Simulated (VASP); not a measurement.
# BrF3 (Cmc2_1) in VASP: single point with r2SCAN

Aim: the single point of BrF3 with r2SCAN.

Everything below comes from runs of VASP 6.6.1. Logs are shortened: lines on timing, memory, paths and dates and some standing lists are left out, and cuts for length are marked.

## 1. The cell of the first run

The structure is orthorhombic, space group Cmc2_1 (No. 36). Conventional cell: a = 5.379 Å, b = 7.547 Å, c = 6.329 Å, α = 90.00°, β = 90.00°, γ = 90.00°. Br (site symmetry m) has 4 F at 1.76 to 2.26 Å within 2.3 Å. F (site symmetry m) has 2 Br at 2.00 to 2.26 Å and 2 F at 2.56 to 2.70 Å within 2.8 Å. Within 2.3 Å of F (site symmetry m) lie 1 Br at 1.76 Å. Within 2.5 Å of F (site symmetry m) lie 1 Br at 1.80 Å and 1 F at 2.49 Å.

## 2. Single point, r2SCAN

POSCAR reads:

```
BrF3
1.0
    2.6896081996     -3.7735833822      0.0000000000
    2.6896081996      3.7735833822      0.0000000000
    0.0000000000      0.0000000000      6.3286368306
Br F
2 6
Direct
    0.8416390552      0.1583609448      0.2557993502
    0.1583609448      0.8416390552      0.7557993502
    0.0707567463      0.9292432537      0.0964700727
    0.9292432537      0.0707567463      0.5964700727
    0.2593305256      0.7406694744      0.5050059310
    0.7406694744      0.2593305256      0.0050059310
    0.3755111481      0.6244888519      0.8727246461
    0.6244888519      0.3755111481      0.3727246461
```

INCAR.step1 reads:

```
SYSTEM = BrF3
PREC = Accurate ; ENCUT = 520
ISMEAR = -1 ; SIGMA = 0.01
LREAL = .False. ; LASPH = .True.
NELM = 60 ; NBANDS = 38
GGA = PE ; ALGO = Normal
EDIFF = 1E-4 ; LWAVE = .True.
LCHARG = .False.
```

INCAR.step2 reads:

```
SYSTEM = BrF3
PREC = Accurate ; ENCUT = 520
EDIFF = 1E-6 ; ISMEAR = -1
SIGMA = 0.01 ; LREAL = .False.
LASPH = .True. ; NELM = 60
ALGO = Normal ; ISIF = 2
LWAVE = .False. ; LCHARG = .True.
METAGGA = R2SCAN ; LMIXTAU = .True.
LELF = .True. ; LVHAR = .True.
NBANDS = 38 ; ISTART = 1
```

KPOINTS reads:

```
regular mesh
0
Gamma
  6 6 5
  0 0 0
```

Potentials or basis: VASP PAW PBE potentials, release 64 (Br, F).

The run is started by

```
$ cat potpaw_PBE.64/Br/POTCAR potpaw_PBE.64/F/POTCAR > POTCAR
$ cp INCAR.step1 INCAR
$ mpirun -np 1 vasp_std > vasp.out
$ cp INCAR.step2 INCAR
$ mpirun -np 1 vasp_std > vasp.out
```

OUTCAR:

```text
SYSTEM = BrF3
   PREC = Accurate
   ENCUT = 520
   EDIFF = 1E-6
   ISMEAR = -1
   LREAL = .False.
   LASPH = .True.
   NELM = 60
   ISIF = 2
   METAGGA = R2SCAN
   ISTART = 1

 ion  position               nearest neighbor table
   1  0.842  0.158  0.256-   6 1.76   8 1.80   3 2.00   4 2.26
   2  0.158  0.842  0.756-   5 1.76   7 1.80   4 2.00   3 2.26
   3  0.071  0.929  0.096-   1 2.00   2 2.26
   4  0.929  0.071  0.596-   2 2.00   1 2.26
   5  0.259  0.741  0.505-   2 1.76
   6  0.741  0.259  0.005-   1 1.76
   7  0.376  0.624  0.873-   2 1.80
   8  0.624  0.376  0.373-   1 1.80

  LATTYP: Found a base centered orthorhombic cell.
 ALAT       =     5.3792163992
 B/A-ratio  =     1.4030234525
 C/A-ratio  =     1.1764979062

  Lattice vectors:

 A1 = (   2.6896081996,  -3.7735833822,   0.0000000000)
 A2 = (   2.6896081996,   3.7735833822,   0.0000000000)
 A3 = (   0.0000000000,   0.0000000000,   6.3286368306)

Analysis of symmetry for initial positions (statically):
=====================================================================
 Subroutine PRICEL returns:
 Original cell was already a primitive cell.

 Routine SETGRP: Setting up the symmetry group for a
 base centered orthorhombic supercell.

 Subroutine GETGRP returns: Found  4 space group operations
 (whereof  2 operations were pure point group operations)
 out of a pool of  8 trial point group operations.

The static configuration has the point symmetry C_1h.
 The point group associated with its full space group is C_2v.

Analysis of symmetry for dynamics (positions and initial velocities):
=====================================================================
 Subroutine PRICEL returns:
 Original cell was already a primitive cell.

 Routine SETGRP: Setting up the symmetry group for a
 base centered orthorhombic supercell.

 Subroutine GETGRP returns: Found  4 space group operations
 (whereof  2 operations were pure point group operations)
 out of a pool of  8 trial point group operations.

The dynamic configuration has the point symmetry C_1h.
 The point group associated with its full space group is C_2v.

 Subroutine INISYM returns: Found  4 space group operations
 (whereof  2 operations are pure point group operations),
 and found     1 'primitive' translations

----------------------------------------------------------------------------------------

                                     Primitive cell

[... 108 lines left out ...]
   ISIF   =      2    stress and relaxation
   ISYM   =      2    0-nonsym 1-usesym 2-fastsym
   POTIM  = 0.5000    time-step for ionic-motion
   TEBEG  =    0.0;   TEEND  =   0.0 temperature during run
   PSTRESS=    0.0 pullay stress
   NELECT =      56.0000    total number of electrons
   NUPDOWN=      -1.0000    fix difference up-down
   EMIN   =  10.00;   EMAX   =-10.00  energy-range for DOS
   EFERMI =   0.00;   METHOD = LEGACY
   ISMEAR =    -1;   SIGMA  =   0.01  broadening in eV -4-tet -1-fermi 0-gaus
   EFERMI_NEDOS =   21; number of points for ismear=-14 and -15
   IALGO  =     38    algorithm
   IMIX   =      4    mixing-type and parameters
     AMIX     =   0.40;   BMIX     =  1.00
     AMIX_MAG =   1.60;   BMIX_MAG =  1.00
  volume/ion in A,a.u.               =      16.06       108.37
  Fermi-wavevector in a.u.,A,eV,Ry     =   1.241299  2.345715 20.964178  1.540824
  Thomas-Fermi vector in A             =   2.375703
   LORBIT       =      0    0 simple, 1 ext, 2 COOP (PROOUT), +10 PAW based schemes
   METAGGA = R2SCAN    functional components
   LHFCALC =     F    Hartree Fock is set to
   AEXX    =    0.0000 exact exchange contribution
   IVDW    =     0    specifies the selected vdW correction
   LEPSILON=     F    determine dielectric tensor
   LRPA    =     F    only Hartree local field effects (RPA)
 non-spin polarized calculation
  energy-cutoff  :      520.00
  volume of cell :      128.46
 maximum number of plane-waves:      3481
 NGX is ok and might be reduce to    36
   NGX = 17   NGY = 17   NGZ = 23

 number of electron      55.9999983 magnetization

 Free energy of the ion-electron system (eV)
  ---------------------------------------------------
  ext. energy  EPLUGINS =         0.00000000
  ---------------------------------------------------
  free energy    TOTEN  =       -52.34742252 eV

  energy without entropy =      -52.34742252  energy(sigma->0) =      -52.34742252

 E-fermi :  -0.9458     XC(G=0):  -9.0361

 val. band max:       -1.2156914953   @ k =   0.5000   0.5000   0.0000
 cond. band min:       1.5634619649   @ k =   0.0000   0.0000   0.0000
 fundamental gap:      2.7791534602
 Fermi energy:        -0.9457755731

 k-point     1 :       0.0000    0.0000    0.0000
  band No.  band energies     occupation
      1     -26.8392      2.00000
      2     -26.6136      2.00000
      3     -25.4075      2.00000
      4     -25.2430      2.00000
      5     -24.4477      2.00000
      6     -24.2882      2.00000
[... 973 lines left out ...]
     37      11.5432      0.00000
     38      11.9657      0.00000

 [... further k-points ...]

------------------------ aborting loop because EDIFF is reached ----------------------------------------

  FORCE on cell =-STRESS in cart. coord.  units (eV):
  Direction    XX          YY          ZZ          XY          YZ          ZX
  --------------------------------------------------------------------------------------
  -------------------------------------------------------------------------------------
  Total       -0.3730232      0.3720551      0.3610861      0.0000000      0.0000000      0.0000000
  in kB       -4.6522530      4.6401791      4.5033756      0.0000000      0.0000000      0.0000000
  external PRESSURE =       1.4971006 kB  Pullay stress =       0.0000000 kB

 VOLUME and BASIS-vectors are now :
 -----------------------------------------------------------------------------
  energy-cutoff  :      520.00
  volume of cell :      128.46
      direct lattice vectors                 reciprocal lattice vectors
     2.689608200 -3.773583382  0.000000000     0.185900683 -0.132500053  0.000000000
     2.689608200  3.773583382  0.000000000     0.185900683  0.132500053  0.000000000
     0.000000000  0.000000000  6.328636831     0.000000000  0.000000000  0.158011911

 POSITION                                       TOTAL-FORCE (eV/Angst)
 -----------------------------------------------------------------------------------
      2.68961     -2.57841      1.61886         0.000000     -0.182840      0.151666
      2.68961      2.57841      4.78318         0.000000      0.182840      0.151666
      2.68961      3.23957      0.61052         0.000000     -0.038198     -0.028829
      2.68961     -3.23957      3.77484         0.000000      0.038198     -0.028829
      2.68961      1.81637      3.19600         0.000000     -0.086462     -0.186403
      2.68961     -1.81637      0.03168         0.000000      0.086462     -0.186403
      2.68961      0.93954      5.52316         0.000000     -0.130953      0.063565
      2.68961     -0.93954      2.35884         0.000000      0.130953      0.063565
 -----------------------------------------------------------------------------------
    total drift:                                0.000000     -0.000000     -0.000078

  FREE ENERGIE OF THE ION-ELECTRON SYSTEM (eV)
  ---------------------------------------------------
  free  energy   TOTEN  =       -52.3474225202 eV

  energy  without entropy=      -52.3474225202  energy(sigma->0) =      -52.34742252
```

It took 9.8 min on 1 thread of Intel Xeon Platinum 8175M at 2.50GHz (Skylake/Cascade Lake), shared host; peak memory 0.33 GiB.

Results:

| Quantity | Value |
| --- | --- |
| Free energy | -52.3474 eV |
| Pressure | 0.1 GPa |
| Largest force | 0.238 eV/Å |
| Band gap on the k mesh | 2.78 eV (least direct gap 3.02 eV) |

Forces on the atoms (eV/Å):
```
Br   0.000 -0.183  0.152
Br   0.000  0.183  0.152
F    0.000 -0.038 -0.029
F    0.000  0.038 -0.029
F    0.000 -0.086 -0.186
F    0.000  0.086 -0.186
F    0.000 -0.131  0.064
F    0.000  0.131  0.064
```

Caveat: the PAW data sets were made with another functional, which shifts forces and pressure a little. A k mesh can miss the band edges.
